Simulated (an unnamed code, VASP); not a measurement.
# Ga2O3 in two plane-wave programs, part 2 of 2

One calculation is typed for both programs; each brings its own data sets. How far apart do they land? The cell is taken from a series of runs on this material, whose earlier steps may have relaxed, scaled, displaced or heated it; both programs get it as it stands.

VASP 6.6.1 and the unnamed code.

So far. Step 3 (VASP: single point, PBE, pair 1): The run ends at a pressure of 10.19 GPa, with forces up to 0.24 eV/Å.

## Step 6: VASP: single point, PBE, pair 2

Level of this step: PBE; plane waves and PAW (Ga_d, O) (VASP).

The same cell, functional and mesh now go to VASP, with its own data sets.

Contents of INCAR:

```
SYSTEM = Ga2O3
PREC = Accurate
ENCUT = 520
EDIFF = 1E-06
NELM = 120
ISMEAR = 0
SIGMA = 0.01
LREAL = .FALSE.
ALGO = Normal
GGA = PE
NBANDS = 54
LORBIT = 11
LWAVE = .FALSE.
LCHARG = .FALSE.
ISIF = 2
LASPH = .TRUE.
GGA_COMPAT = .FALSE.
EFERMI = MIDGAP
KPAR = 2
```

Contents of POSCAR:

```
Ga2O3
1.0
    6.1474448873     -1.5286069156      0.0000000000
    6.1474448873      1.5286069156      0.0000000000
   -1.3951678978      0.0000000000      5.6672946507
Ga O
4 6
Direct
    0.3413400000      0.3413400000      0.6859800000
    0.6586600000      0.6586600000      0.3140200000
    0.9095000000      0.9095000000      0.2054000000
    0.0905000000      0.0905000000      0.7946000000
    0.5041000000      0.5041000000      0.7434000000
    0.4959000000      0.4959000000      0.2566000000
    0.8267000000      0.8267000000      0.4368000000
    0.1733000000      0.1733000000      0.5632000000
    0.8355000000      0.8355000000      0.8902000000
    0.1645000000      0.1645000000      0.1098000000
```

Contents of KPOINTS:

```
Automatic mesh
0
Gamma
8 8 4
0 0 0
```

Potentials, in the order of the species: Ga_d and O (PBE family, release 64).

Started as:

```sh
mpirun -np 2 vasp_std
```

Numbers of over 12 decimals in the logs are rounded to 6 here.

Output:

```text
[... set-up lines as in an earlier step ...]
 entering main loop
       N       E                     dE             d eps       ncg     rms          rms(c)
DAV:   1     0.120457556448E+04    0.12046E+04   -0.40299E+04  9908   0.299E+03
DAV:   2     0.194368362985E+03   -0.10102E+04   -0.95530E+03  8736   0.805E+02
DAV:   3    -0.487833258870E+02   -0.24315E+03   -0.23581E+03  9810   0.259E+02
DAV:   4    -0.681609304700E+02   -0.19378E+02   -0.19165E+02 10552   0.791E+01
[...]
DAV:  14    -0.596117194859E+02   -0.24122E-05   -0.31199E-05  9722   0.669E-02    0.100E-02
DAV:  15    -0.596117182866E+02    0.11993E-05   -0.66536E-06 10636   0.274E-02    0.342E-03
DAV:  16    -0.596117183262E+02   -0.39530E-07   -0.25320E-06  6362   0.165E-02
   1 F= -.59611718E+02 E0= -.59611718E+02  d E =0.000000E+00
```

Parts of OUTCAR (step 6):

```text
  Total        3.9575262      4.2581693      3.6484857      0.0000000      0.0000000      0.0700515
  in kB       59.5303078     64.0526725     54.8816273      0.0000000      0.0000000      1.0537365
  external PRESSURE =      59.4882025 kB  Pullay stress =       0.0000000 kB

 POSITION                                       TOTAL-FORCE (eV/Angst)
 -----------------------------------------------------------------------------------
      3.23968      0.00000      3.88765         0.029094      0.000000     -0.020598
      7.66004      0.00000      1.77964        -0.029094      0.000000      0.020598
     10.89563      0.00000      1.16406        -0.053146      0.000000     -0.075284
      0.00409      0.00000      4.50323         0.053146      0.000000      0.075284
      5.16069      0.00000      4.21307        -0.077927      0.000000     -0.021152
      5.73904      0.00000      1.45423         0.077927      0.000000      0.021152
      9.55478      0.00000      2.47547         0.014594      0.000000      0.020879
      1.34495      0.00000      3.19182        -0.014594      0.000000     -0.020879
      9.03040      0.00000      5.04503        -0.118115      0.000000      0.096638
      1.86932      0.00000      0.62227         0.118115      0.000000     -0.096638
 -----------------------------------------------------------------------------------
    total drift:                                0.000000      0.000000      0.000000

  FREE ENERGIE OF THE ION-ELECTRON SYSTEM (eV)
  ---------------------------------------------------
  free  energy   TOTEN  =       -59.6117183262 eV

  energy  without entropy=      -59.6117183262  energy(sigma->0) =      -59.61171833

[... 1 part as in an earlier step ...]

[... 2 further parts left out ...]
[key lines of the parts left out:]
E-fermi :   4.8306
```

The run ends at a pressure of 5.95 GPa, with forces up to 0.15 eV/Å.

## Step 7: Differences

Compared:

```csv
quantity,unnamed code,VASP,difference
gap on the k mesh (eV),2.256,2.240,+0.016
```

A gap on the mesh is an upper bound, since the band edges may lie between its points.

## Step 8: unnamed code: single point, PBE, pair 3

A single point takes one fixed geometry, so differences don't come from the geometry; what else differs is listed under the comparison. The cell compared in this pair holds 108.60 Å³, against 106.51 Å³ for the pair before.

The cell is taken from a series of runs on this material, whose earlier steps may have relaxed, scaled, displaced or heated it; both programs get it as it stands.

Contents of input.yaml:

```yaml
crystal:
  lattice:
    - [6.1873644791, -1.5385332127, 0.0]
    - [6.1873644791, 1.5385332127, 0.0]
    - [-1.4042276835, 0.0, 5.7040962965]
  atoms:
    - { symbol: Ga, position: [0.34134, 0.34134, 0.68598] }
    - { symbol: Ga, position: [0.65866, 0.65866, 0.31402] }
    - { symbol: Ga, position: [0.9095, 0.9095, 0.2054] }
    - { symbol: Ga, position: [0.0905, 0.0905, 0.7946] }
    - { symbol: O, position: [0.5041, 0.5041, 0.7434] }
    - { symbol: O, position: [0.4959, 0.4959, 0.2566] }
    - { symbol: O, position: [0.8267, 0.8267, 0.4368] }
    - { symbol: O, position: [0.1733, 0.1733, 0.5632] }
    - { symbol: O, position: [0.8355, 0.8355, 0.8902] }
    - { symbol: O, position: [0.1645, 0.1645, 0.1098] }
kpoints:
  mp_grid: { grid: [8, 8, 4] }
scf:
  occupations: { method: fixed }
hamiltonian:
  xc: pbe
  pseudopotentials: { kind: paw }
output:
  optics:
    e_range: [0, 14]
    de: 0.05
    sigma: 0.1
    nscf_kmesh: { grid: [8, 8, 4] }
    bands: { spectra_wanted_up_to: 14 }
```

Started as:

```sh
dft run input.yaml --threads 4 --pin off --max-ram 8192MiB --backend cpu --events-out ev --progress --plain --runs-dir out
```

Output:

```text
[...]
Crystal: 10 atoms, lattice volume = 108.600 Å³
Basis set: ecut = 420 eV, 2105 PW (Γ), FFT grids on a1−a2, a2, a3
Bands: 54, of which v1, the nominal top of the filled ones, is band 44 counted from 1 (43 counted from 0)
Symmetry: 4 space group operations
[...]
k-points: 78 of 256
[...]
--- Band table (eV; the first three rows and the last of 78) ---
  k-point 0: bands = [... 40 lower, 7.0243, 7.2253, 7.4047, 7.6616, 9.7707, 13.1113, 14.0837, 14.2240, ... 6 higher]
  k-point 1: bands = [... 40 lower, 7.0399, 7.1039, 7.2479, 7.4262, 10.7220, 13.2632, 13.8431, 14.3912, ... 6 higher]
  k-point 2: bands = [... 40 lower, 7.0527, 7.0797, 7.1659, 7.3933, 12.1319, 12.2986, 14.0732, 14.5934, ... 6 higher]
  k-point 77: bands = [... 40 lower, 7.0518, 7.0648, 7.1102, 7.6841, 12.5336, 12.7275, 13.6097, 13.8769, ... 6 higher]
[key lines of the parts left out:]
SCF converged after 11 iterations
Free energy (F): -18540.112868 eV
Fermi energy:    7.688274 eV
```

The job ended after 1.7 min (4 threads of Arm Neoverse V2, shared host; peak memory 3 GiB).

## Step 9: VASP: single point, PBE, pair 3

The same cell, functional and mesh now go to VASP, with its own data sets.

INCAR is that of step 6.

POSCAR, as its differences from that of step 6:

```diff
@@ -2,5 +2,5 @@
 1.0
-    6.1474448873     -1.5286069156      0.0000000000
-    6.1474448873      1.5286069156      0.0000000000
-   -1.3951678978      0.0000000000      5.6672946507
+    6.1873644791     -1.5385332127      0.0000000000
+    6.1873644791      1.5385332127      0.0000000000
+   -1.4042276835      0.0000000000      5.7040962965
 Ga O
```

KPOINTS is that of step 6.

Started as:

```sh
mpirun -np 2 vasp_std
```

Output:

```text
[... set-up lines as in an earlier step ...]
 entering main loop
       N       E                     dE             d eps       ncg     rms          rms(c)
DAV:   1     0.121177799854E+04    0.12118E+04   -0.40320E+04  9912   0.297E+03
DAV:   2     0.197791152411E+03   -0.10140E+04   -0.95739E+03  8704   0.811E+02
DAV:   3    -0.482826516560E+02   -0.24607E+03   -0.23891E+03  9812   0.259E+02
DAV:   4    -0.681037088524E+02   -0.19821E+02   -0.19606E+02 10358   0.799E+01
[...]
DAV:  14    -0.596668600966E+02   -0.28285E-05   -0.28034E-05  9444   0.639E-02    0.102E-02
DAV:  15    -0.596668588871E+02    0.12095E-05   -0.70396E-06 10810   0.299E-02    0.324E-03
DAV:  16    -0.596668590169E+02   -0.12980E-06   -0.30579E-06  7340   0.180E-02
   1 F= -.59666859E+02 E0= -.59666859E+02  d E =0.000000E+00
```

Parts of OUTCAR (step 9):

```text
  Total        1.6066232      1.5583768      1.1702627      0.0000000      0.0000000      0.0317990
  in kB       23.7025574     22.9907764     17.2649186      0.0000000      0.0000000      0.4691320
  external PRESSURE =      21.3194175 kB  Pullay stress =       0.0000000 kB

 POSITION                                       TOTAL-FORCE (eV/Angst)
 -----------------------------------------------------------------------------------
      3.26072      0.00000      3.91290         0.025564      0.000000      0.014830
      7.70978      0.00000      1.79120        -0.025564      0.000000     -0.014830
     10.96639      0.00000      1.17162        -0.000642      0.000000     -0.081260
      0.00411      0.00000      4.53247         0.000642      0.000000      0.081260
      5.19420      0.00000      4.24043         0.002697      0.000000      0.011710
      5.77630      0.00000      1.46367        -0.002697      0.000000     -0.011710
      9.61682      0.00000      2.49155        -0.001842      0.000000     -0.004886
      1.35368      0.00000      3.21255         0.001842      0.000000      0.004886
      9.08904      0.00000      5.07779        -0.021457      0.000000      0.093959
      1.88146      0.00000      0.62631         0.021457      0.000000     -0.093959
 -----------------------------------------------------------------------------------
    total drift:                                0.000000      0.000000      0.000000

  FREE ENERGIE OF THE ION-ELECTRON SYSTEM (eV)
  ---------------------------------------------------
  free  energy   TOTEN  =       -59.6668590169 eV

  energy  without entropy=      -59.6668590169  energy(sigma->0) =      -59.66685902

[... 1 part as in an earlier step ...]

[... 2 further parts left out ...]
[key lines of the parts left out:]
E-fermi :   4.5628
```

The run ends at a pressure of 2.13 GPa, with forces up to 0.096 eV/Å.

## Step 10: Differences

The two programs side by side:

```csv
quantity,unnamed code,VASP,difference
gap on the k mesh (eV),2.082,2.066,+0.017
```

A gap on the mesh is an upper bound, since the band edges may lie between its points.

## Step 11: Summary of results

```
difference in gap on the k mesh (single point, PBE, pair 1) : 0.015 eV
difference in gap on the k mesh (single point, PBE, pair 2) : 0.016 eV
difference in gap on the k mesh (single point, PBE, pair 3) : 0.017 eV
```

What this shows: The difference in gap on the k mesh is 0.017 eV (single point, PBE, pair 3), within the 0.08 eV picked in this series as the mark of a large difference. How closely two codes agree says nothing of how well the functional describes the real material.

[Lines on the potential files, build, host, timing and source positions are cut from VASP's logs without a mark.]

[Logs are printed without paths, hosts, clocks, repeated set-up lines and the standing remarks that a program may print on its own settings, such as how far it seeks lower states.]

[Hosts, paths, dates, database ids (printed as entryN), source tags and the programs' standing remarks are cut or masked in the printed files.]

[VASP runs that did not converge can be left out without a line of their own.]
